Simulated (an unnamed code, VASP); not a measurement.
# CaSe: VASP beside the unnamed code, part 2 of 2

Aim: how closely do two programs agree when they are given the same cell, functional and k mesh? The cell is taken from a series of VASP runs on this material, whose earlier steps may have relaxed, scaled or displaced it; both programs get it as it stands.

VASP 6.6.1 and the unnamed code.

So far. Step 2 (VASP: band structure, r2SCAN): The run ends at a pressure of 0.03 GPa.

## (6) VASP: band structure, LDA, spin-orbit coupling

Level of this step: LDA, spin-orbit coupling; plane waves and PAW (Se, Ca_sv) (VASP).

Levels along a path test the potential and the projectors away from the mesh points.

Contents of INCAR:

```
SYSTEM = CaSe
PREC = Accurate
ENCUT = 350
EDIFF = 1E-06
NELM = 100
ISMEAR = 0
SIGMA = 0.03
LREAL = .FALSE.
ALGO = Normal
GGA = CA
LNONCOLLINEAR = .TRUE.
MAGMOM = 0 0 0 0 0 0
NBANDS = 28
GGA_COMPAT = .FALSE.
LASPH = .TRUE.
LSORBIT = .TRUE.
LORBIT = 11
LWAVE = .FALSE.
LCHARG = .FALSE.
KPAR = 4
```

Contents of POSCAR:

```
CaSe
1.0
    0.0000000000      2.9702381052      2.9702381052
    2.9702381052      0.0000000000      2.9702381052
    2.9702381052      2.9702381052      0.0000000000
Se Ca
1 1
Direct
    0.5000000000      0.5000000000      0.5000000000
    0.0000000000      0.0000000000      0.0000000000
```

Contents of KPOINTS:

```
Automatic mesh
0
Gamma
6 6 6
0 0 0
```

Contents of KPOINTS_OPT:

```
Line mode
10
Line-mode
Reciprocal
  0.00000000   0.00000000   0.00000000 GAMMA
  0.50000000   0.00000000   0.50000000 X

  0.50000000   0.00000000   0.50000000 X
  0.50000000   0.25000000   0.75000000 W

  0.50000000   0.25000000   0.75000000 W
  0.37500000   0.37500000   0.75000000 K

  0.37500000   0.37500000   0.75000000 K
  0.00000000   0.00000000   0.00000000 GAMMA

  0.00000000   0.00000000   0.00000000 GAMMA
  0.50000000   0.50000000   0.50000000 L

  0.50000000   0.50000000   0.50000000 L
  0.62500000   0.25000000   0.62500000 U

  0.62500000   0.25000000   0.62500000 U
  0.50000000   0.25000000   0.75000000 W

  0.50000000   0.25000000   0.75000000 W
  0.50000000   0.50000000   0.50000000 L

  0.50000000   0.50000000   0.50000000 L
  0.37500000   0.37500000   0.75000000 K

  0.62500000   0.25000000   0.62500000 U
  0.50000000   0.00000000   0.50000000 X
```

PAW data sets: Se and Ca_sv (LDA family, release 64).

Started as:

```bash
mpirun -np 4 vasp_ncl
```

Numbers of over 12 decimals in the logs are rounded to 6 here.

Output:

```text
[banner, memory and clock lines left out]
running    4 mpi-ranks, on    1 nodes
[...]
LDA part: xc-table for (Slater(with rela. corr.)+CA(PZ))
 , standard interpolation
 POSCAR, INCAR and KPOINTS ok, starting setup
[...]
entering main loop
       N       E                     dE             d eps       ncg     rms          rms(c)
DAV:   1     0.107465582313E+03    0.10747E+03   -0.59255E+03   904   0.788E+02
DAV:   2    -0.383343418196E+01   -0.11130E+03   -0.10668E+03  1020   0.251E+02
DAV:   3    -0.104513622345E+02   -0.66179E+01   -0.65538E+01  1412   0.539E+01
DAV:   4    -0.107602720010E+02   -0.30891E+00   -0.30706E+00  1316   0.899E+00
[...]
DAV:  10    -0.105660047457E+02   -0.11547E-04   -0.16386E-04  1180   0.101E-01    0.314E-02
DAV:  11    -0.105660160144E+02   -0.11269E-04   -0.41253E-05  1168   0.366E-02    0.731E-03
DAV:  12    -0.105660156566E+02    0.35773E-06   -0.66210E-06  1032   0.257E-02
   1 F= -.10566016E+02 E0= -.10566016E+02  d E =-.861388E-26  mag=     0.0000     0.0000    -0.0000
 Start KPOINTS_OPT (optional k-point list driver)
k-point batch [1-16\100]
       N       E                     dE             ncg
DAV:   1    -0.130956311594E+04   -0.58305E+04      896
DAV:   2    -0.303185883706E+04   -0.17223E+04     1092
DAV:   3    -0.313282779978E+04   -0.10097E+03     1360
DAV:   4    -0.313657073223E+04   -0.37429E+01     1240
DAV:   5    -0.313664098750E+04   -0.70255E-01     1164
DAV:   6    -0.313664129739E+04   -0.30989E-03     1140
DAV:   7    -0.313664130367E+04   -0.62831E-05     1176
DAV:   8    -0.313664130380E+04   -0.12474E-06      848
[...]
k-point batch [97-100\100]
       N       E                     dE             ncg
DAV:   1     0.475116059754E+04   -0.21496E+04      224
DAV:   2     0.433270472384E+04   -0.41846E+03      280
DAV:   3     0.430980357144E+04   -0.22901E+02      348
DAV:   4     0.430924574654E+04   -0.55782E+00      316
DAV:   5     0.430923562763E+04   -0.10119E-01      272
DAV:   6     0.430923558226E+04   -0.45371E-04      288
DAV:   7     0.430923558175E+04   -0.51380E-06      272
```

Parts of OUTCAR (step 6):

```text
  Total       -1.1657367     -1.1657367     -1.1657367      0.0000000      0.0000000     -0.0000000
  in kB      -35.6375016    -35.6375016    -35.6375016      0.0000000      0.0000000     -0.0000000
  external PRESSURE =     -35.6375016 kB  Pullay stress =       0.0000000 kB

 POSITION                                       TOTAL-FORCE (eV/Angst)
 -----------------------------------------------------------------------------------
      2.97024      2.97024      2.97024        -0.000000      0.000000     -0.000000
      0.00000      0.00000      0.00000         0.000000     -0.000000      0.000000
 -----------------------------------------------------------------------------------
    total drift:                               -0.000000      0.000000      0.000000

  FREE ENERGIE OF THE ION-ELECTRON SYSTEM (eV)
  ---------------------------------------------------
  free  energy   TOTEN  =       -10.5660156566 eV

  energy  without entropy=      -10.5660156566  energy(sigma->0) =      -10.56601566

 magnetization (x)
# of ion       s       p       d       tot
------------------------------------------
    1       -0.000   0.000   0.000  -0.000
    2       -0.000  -0.000  -0.000  -0.000
--------------------------------------------------
tot         -0.000   0.000  -0.000  -0.000

 magnetization (y)
# of ion       s       p       d       tot
------------------------------------------
    1       -0.000   0.000  -0.000   0.000
    2        0.000   0.000   0.000   0.000
--------------------------------------------------
tot          0.000   0.000   0.000   0.000

 magnetization (z)
# of ion       s       p       d       tot
------------------------------------------
    1        0.000   0.000   0.000   0.000
    2       -0.000   0.000   0.000  -0.000
--------------------------------------------------
tot         -0.000   0.000   0.000  -0.000

[... 1 part as in an earlier step ...]

[... 2 further parts left out ...]
[key lines of the parts left out:]
E-fermi :   2.6123
```

The run ends at a pressure of -3.56 GPa.

## (7) the unnamed code: band structure, LDA, spin-orbit coupling

The same cell, functional (in two slightly different forms), mesh and smearing now go to the unnamed code, which takes its cutoff from its data sets.

The cell is taken from a series of VASP runs on this material, whose earlier steps may have relaxed, scaled or displaced it; both programs get it as it stands.

Contents of input.yaml:

```yaml
crystal:
  lattice:
    - [0.0, 2.9702381052, 2.9702381052]
    - [2.9702381052, 0.0, 2.9702381052]
    - [2.9702381052, 2.9702381052, 0.0]
  atoms:
    - { symbol: Se, position: [0.5, 0.5, 0.5] }
    - { symbol: Ca, position: [0.0, 0.0, 0.0] }
hamiltonian:
  xc: lda
  pseudopotentials: { kind: paw_fr }
magnetization:
  noncollinear: true
  spin_orbit: true
kpoints:
  mp_grid: { grid: [6, 6, 6] }
  band_path:
    path:
      - [0.0, 0.0, 0.0]
      - [0.16667, 0.0, 0.16667]
      - [0.33333, 0.0, 0.33333]
      - [0.5, 0.0, 0.5]
      - [0.5, 0.08333, 0.58333]
      - [0.5, 0.19444, 0.69444]
      - [0.5, 0.25, 0.75]
      - [0.45833, 0.29167, 0.75]
      - [0.40278, 0.34722, 0.75]
      - [0.375, 0.375, 0.75]
      - [0.20833, 0.20833, 0.41667]
      - [0.08333, 0.08333, 0.16667]
      - [0.0, 0.0, 0.0]
      - [0.22222, 0.22222, 0.22222]
      - [0.38889, 0.38889, 0.38889]
      - [0.51389, 0.47222, 0.51389]
      - [0.55556, 0.38889, 0.55556]
      - [0.61111, 0.27778, 0.61111]
      - [0.61111, 0.25, 0.63889]
      - [0.56944, 0.25, 0.68056]
      - [0.51389, 0.25, 0.73611]
      - [0.5, 0.27778, 0.72222]
      - [0.5, 0.38889, 0.61111]
      - [0.5, 0.47222, 0.52778]
      - [0.48611, 0.48611, 0.52778]
      - [0.43056, 0.43056, 0.63889]
      - [0.38889, 0.38889, 0.72222]
      - [0.59722, 0.19444, 0.59722]
      - [0.55556, 0.11111, 0.55556]
      - [0.5, 0.0, 0.5]
    npoints: 1
scf:
  occupations: { method: gaussian, width: 0.03 }
  n_extra_bands: 14
output:
  forces: true
  stress: true
  eigenvalues: true
  write_density: true
  write_potential: true
  elf: true
  volumetric_format: npy
```

Started as:

```bash
dft run input.yaml --threads 2 --pin off --max-ram 4608MiB --backend cpu --events-out ev --progress --plain --runs-dir out
```

Output:

```text
[...]
non-collinear run that drives no moment, with spin-orbit: no starting moment large enough to seed its density (crystal.atoms[].spin), no starting occupations that ask for one, no magnetisation constraint and no magnetic field, so the semilocal B_xc is pinned to zero
Crystal: 2 atoms, lattice volume = 52.409 Å³
Basis set: ecut = 420 eV, 965 PW (Γ)
[...]
k-point 1: bands = [... 22 lower, 6.1783, 6.1783, 6.3962, 6.3962, 10.1042, 10.1042, 10.5739, 10.5739, ... 10 higher]
  k-point 2: bands = [... 22 lower, 5.5973, 5.5973, 5.8070, 5.8070, 10.4332, 10.4332, 11.3784, 11.3784, ... 10 higher]
  k-point 15: bands = [... 22 lower, 5.0330, 5.0330, 5.2210, 5.2210, 9.8502, 9.8502, 11.6609, 11.6609, ... 10 higher]
[key lines of the parts left out:]
SCF converged after 7 iterations
Magnetization: |M| = 0.0000 μB,  M = (+0.0000, +0.0000, +0.0000) μB
Free energy (F): -7160.228641 eV
Fermi energy:    7.686622 eV
P = ⅓ Tr σ = -3.7208 GPa (-37.208 kbar)
```

Run time: 7.2 s. Hardware: 2 threads of Arm Neoverse V1, shared host; peak memory 0.44 GiB; 14 s of CPU time.

## (8) Comparison

What differs besides the data sets and the points named for the pairs above, as far as they apply: spin-orbit coupling enters by fully relativistic files in the unnamed code and inside the spheres in VASP; the two LDA forms differ slightly; the data sets hold 26 valence electrons in the unnamed code (fully relativistic PAW (standard-fr) files) and 16 in VASP; the cutoff is 420 eV in the unnamed code and 350 eV in VASP; VASP's log shows a relativistic correction to its local exchange, the unnamed code's none. Total energies have different zeros and are not compared.

Compared:

```
                     quantity  unnamed  VASP  difference
               pressure (GPa)   -3.72  -3.56       -0.16
gap over the path points (eV)   1.770  1.755      +0.015
```

Levels at points of the path, from each program's valence-band top (eV; 6 filled, then empty):

```
k (reciprocal lattice)                                                            unnamed                                                               VASP
     0.000 0.000 0.000      -0.42 -0.42 0.00 0.00 0.00 0.00 2.88 2.88 3.42 3.42 3.42 3.42      -0.42 -0.42 0.00 0.00 0.00 0.00 2.90 2.90 3.41 3.41 3.41 3.41
     0.167 0.000 0.167  -1.61 -1.61 -0.61 -0.61 -0.38 -0.38 2.89 2.89 3.69 3.69 4.19 4.19  -1.61 -1.61 -0.61 -0.61 -0.38 -0.38 2.88 2.88 3.70 3.70 4.18 4.18
     0.333 0.000 0.333  -2.61 -2.61 -1.05 -1.05 -0.81 -0.81 2.09 2.09 4.50 4.50 4.56 4.56  -2.61 -2.61 -1.04 -1.04 -0.81 -0.81 2.08 2.08 4.51 4.51 4.56 4.56
     0.500 0.000 0.500  -2.66 -2.66 -1.18 -1.18 -0.95 -0.95 1.77 1.77 4.64 4.64 4.77 4.77  -2.66 -2.66 -1.18 -1.18 -0.95 -0.95 1.75 1.75 4.64 4.64 4.77 4.77
     0.500 0.083 0.583  -2.60 -2.60 -1.39 -1.39 -1.17 -1.17 2.15 2.15 4.76 4.76 5.22 5.22  -2.60 -2.60 -1.39 -1.39 -1.18 -1.18 2.14 2.14 4.76 4.76 5.22 5.22
     0.500 0.194 0.694  -2.36 -2.36 -1.89 -1.89 -1.69 -1.69 3.40 3.40 4.76 4.76 4.89 4.89  -2.36 -2.36 -1.89 -1.89 -1.69 -1.69 3.39 3.39 4.76 4.76 4.89 4.89
     0.500 0.250 0.750  -2.24 -2.24 -2.04 -2.04 -1.78 -1.78 4.09 4.09 4.13 4.13 4.92 4.92  -2.23 -2.23 -2.04 -2.04 -1.78 -1.78 4.08 4.08 4.13 4.13 4.92 4.92
     0.458 0.292 0.750  -2.32 -2.32 -2.07 -2.07 -1.61 -1.61 3.58 3.58 4.62 4.62 5.01 5.01  -2.32 -2.32 -2.08 -2.08 -1.61 -1.61 3.58 3.58 4.62 4.62 5.00 5.00
     0.403 0.347 0.750  -2.42 -2.42 -2.16 -2.16 -1.29 -1.29 3.07 3.07 5.19 5.19 5.30 5.30  -2.42 -2.42 -2.16 -2.16 -1.29 -1.29 3.06 3.06 5.19 5.19 5.30 5.30
     0.375 0.375 0.750  -2.43 -2.43 -2.17 -2.17 -1.23 -1.23 3.00 3.00 5.35 5.35 5.39 5.39  -2.43 -2.43 -2.17 -2.17 -1.24 -1.24 2.99 2.99 5.35 5.35 5.39 5.39
```

Among the levels compared at these points, filled levels agree within 9 meV and empty ones within 20 meV.

## (9) Other set-ups

Further runs change the set-up of one program: the unnamed code's method, potentials or start, or VASP's data sets, cutoff or form of LDA. The table gives the unnamed code less VASP for each quantity, since a change that brings one quantity closer may part another.

```
                              run  pressure (GPa)  gap over the path points (eV)
                         as above           -0.16                          0.015
The unnamed code's all-electron LAPW method           -0.16                          0.014
```

The further unnamed-code run took 28 s on 2 threads of Arm Neoverse V1, shared host.

## (10) VASP: dielectric response, LDA

The response to a field tests empty states and converges slowly with the mesh.

Contents of INCAR:

```
SYSTEM = CaSe
PREC = Accurate
ENCUT = 350
EDIFF = 1E-08
NELM = 100
ISMEAR = 0
SIGMA = 0.01
LREAL = .FALSE.
ALGO = Normal
GGA = CA
NBANDS = 14
LORBIT = 11
LWAVE = .FALSE.
LCHARG = .FALSE.
KPAR = 4
LEPSILON = .TRUE.
LPEAD = .TRUE.
```

POSCAR is that of step 6.

Contents of KPOINTS:

```
Automatic mesh
0
Gamma
8 8 8
0 0 0
```

Started as:

```bash
mpirun -np 4 vasp_std
```

Output:

```text
[... set-up lines as in an earlier step ...]
 entering main loop
       N       E                     dE             d eps       ncg     rms          rms(c)
DAV:   1     0.860493879530E+02    0.86049E+02   -0.59283E+03   812   0.781E+02
DAV:   2    -0.704921514084E+01   -0.93099E+02   -0.89248E+02  1022   0.218E+02
DAV:   3    -0.105668058683E+02   -0.35176E+01   -0.34921E+01  1090   0.414E+01
DAV:   4    -0.107414342217E+02   -0.17463E+00   -0.17457E+00  1142   0.794E+00
[...]
DAV:  12    -0.105450140593E+02    0.22233E-07   -0.28787E-07  1034   0.460E-03    0.231E-03
DAV:  13    -0.105450140387E+02    0.20526E-07   -0.30751E-07   986   0.443E-03    0.784E-04
DAV:  14    -0.105450140352E+02    0.35554E-08   -0.10511E-08   630   0.907E-04
   1 F= -.10545014E+02 E0= -.10545014E+02  d E =-.539402E-85
 Linear response reoptimize wavefunctions to high precision
DAV:   1    -0.105450140343E+02    0.87243E-09   -0.68641E-09  1010   0.563E-04
DAV:   2    -0.105450140344E+02   -0.79581E-10   -0.12996E-10   436   0.895E-05
 Linear response to external field (no local field effect), progress :
[...]
RMM:  17    -0.754799188274E+00    0.48648E-06   -0.20701E-06  2503   0.771E-05    0.158E-05
RMM:  18    -0.754798938886E+00    0.24939E-06   -0.74734E-07  1838   0.531E-05    0.746E-06
 change of polarisation eV/A/(eV/A) component  2 :     0.261     1.391    -0.040
 dielectric tensor                  component  2 :     0.900     5.802    -0.140
 Linear response to external field, progress :
  Direction:   3
       N       E                     dE             d eps       ncg     rms          rms(c)
RMM:   1    -0.734949943757E+00   -0.73495E+00   -0.27011E+00  1660   0.493E+00
RMM:   2    -0.774886100834E+00   -0.39936E-01   -0.14616E-01  1766   0.125E+00    0.140E+00
RMM:   3    -0.721284838626E+00    0.53601E-01   -0.95832E-02  2627   0.143E+00    0.721E-01
RMM:   4    -0.739933698030E+00   -0.18649E-01   -0.75449E-02  3427   0.124E+00    0.178E-01
[...]
RMM:  16    -0.754815870231E+00    0.23900E-06   -0.32680E-06  3058   0.118E-04    0.338E-05
RMM:  17    -0.754815669847E+00    0.20038E-06   -0.20238E-06  2481   0.760E-05    0.235E-05
RMM:  18    -0.754815429532E+00    0.24032E-06   -0.80110E-07  1932   0.554E-05    0.824E-06
 change of polarisation eV/A/(eV/A) component  3 :     0.027     0.175     1.391
 dielectric tensor                  component  3 :     0.095     0.604     5.802
 Born effective charges drift removed
```

OUTCAR, selected parts (step 10):

```text
  Total       -1.1706812     -1.1706812     -1.1706812     -0.0000000      0.0000000      0.0000000
  in kB      -35.7886608    -35.7886608    -35.7886608     -0.0000000      0.0000000      0.0000000
  external PRESSURE =     -35.7886608 kB  Pullay stress =       0.0000000 kB

 POSITION                                       TOTAL-FORCE (eV/Angst)
 -----------------------------------------------------------------------------------
      2.97024      2.97024      2.97024         0.000000      0.000000     -0.000000
      0.00000      0.00000      0.00000         0.000000      0.000000      0.000000
 -----------------------------------------------------------------------------------
    total drift:                                0.000000      0.000000      0.000000

 MACROSCOPIC STATIC DIELECTRIC TENSOR (including local field effects in DFT)
 ------------------------------------------------------
           5.803256     0.000000    -0.000000
           0.000000     5.803256     0.000000
           0.000000     0.000000     5.803256
 ------------------------------------------------------

[... 1 part as in an earlier step ...]

[... 1 further part left out ...]
```

The gap is read on the k-mesh alone, so it is an upper bound where the band edges lie off the mesh. Energies printed during the response cycles are not total energies of the cell.

## (11) the unnamed code: dielectric response, LDA

The same cell, functional (in two slightly different forms) and mesh now go to the unnamed code, which takes its cutoff from its data sets.

The cell is taken from a series of VASP runs on this material, whose earlier steps may have relaxed, scaled or displaced it; both programs get it as it stands.

Contents of input.yaml:

```yaml
crystal:
  lattice:
    - [0.0, 2.9702381052, 2.9702381052]
    - [2.9702381052, 0.0, 2.9702381052]
    - [2.9702381052, 2.9702381052, 0.0]
  atoms:
    - { symbol: Se, position: [0.5, 0.5, 0.5] }
    - { symbol: Ca, position: [0.0, 0.0, 0.0] }
hamiltonian:
  xc: lda
  pseudopotentials: { kind: paw }
kpoints:
  mp_grid: { grid: [8, 8, 8] }
scf:
  occupations: { method: fixed }
dielectric:
  method: response
```

Started as:

```bash
dft run input.yaml --threads 2 --pin off --max-ram 4608MiB --backend cpu --events-out ev --progress --plain --runs-dir out
```

Output:

```text
[...]
Crystal: 2 atoms, lattice volume = 52.409 Å³
Basis set: ecut = 420 eV, 965 PW (Γ), exchange–correlation on 60×60×60 points (8 copies of the dense FFT grid, shifted against one another)
Bands: 17, of which v1, the nominal top of the filled ones, is band 13 counted from 1 (12 counted from 0)
Symmetry: 48 space group operations
k-points: 59 of 512 (irreducible under 8 space group operations, time reversal used)
[...]
site 0:
        -2.37985   -0.00000   -0.00000
         0.00000   -2.37985   -0.00000
         0.00000   -0.00000   -2.37985
    site 1:
         2.37985    0.00000    0.00000
        -0.00000    2.37985    0.00000
        -0.00000    0.00000    2.37985
  Z* charge neutrality: 5.296e-4 e pre-enforcement
  solved inside a basis spanned on kpoints, on 8×8×8 k-points, its susceptibility summed on 12×12×12: ε∞ is read to err by 1.5e-2, Z* by 1.7e-2 e (field_mesh: kpoints solves on kpoints); Z* is corrected for what the basis lacks
[key lines of the parts left out:]
SCF converged after 8 iterations
Free energy (F): -7160.043872 eV
Fermi energy:    6.662205 eV
```

Wall time 22 s (2 threads); peak memory 0.48 GiB; 44 s of CPU time.

## (12) Side by side

What differs besides the data sets and the points named for the pairs above, as far as they apply: VASP's response is taken on the typed mesh, the unnamed code refines its own for the field response alone. Total energies have different zeros and are not compared.

Compared:

```
                                     quantity  unnamed  VASP  difference
                                        ε∞ xx    5.81   5.80     +0.10 %
                                        ε∞ yy    5.81   5.80     +0.10 %
                                        ε∞ zz    5.81   5.80     +0.10 %
Born charge of Se1 (mean of the diagonal) (e)   -2.38  -2.38        0.00
Born charge of Ca2 (mean of the diagonal) (e)    2.38   2.38        0.00
```

## (13) Results

| Quantity | Value |
| --- | --- |
| difference in gap over the path points (band structure, r2SCAN) | -4.0e-4 eV |
| difference in gap over the path points (band structure, LDA, spin-orbit coupling) | 0.015 eV |
| difference in ε∞ xx (dielectric response, LDA) | 0.10 % |

The difference in gap over the path points is 0.015 eV (band structure, LDA, spin-orbit coupling), within the 0.08 eV picked in this series as the mark of a large difference. Band structure, r2SCAN, the unnamed code's all-electron LAPW method: the difference in gap over the path points goes from -4.0e-4 to 0.0012 eV. For band structure, LDA, spin-orbit coupling, no further run moves any of the tabulated differences by more than a quarter of its size. 4 further runs of this series are not shown here. How closely two codes agree says nothing of how well the functional describes the real material.

[Lines on the potential files, build, host, timing and source positions are cut from VASP's logs without a mark.]

[Logs are printed without paths, hosts, clocks, repeated set-up lines and the standing remarks that a program may print on its own settings, such as how far it seeks lower states.]

[Hosts, paths, dates, database ids (printed as entryN), source tags and the programs' standing remarks are cut or masked in the printed files.]
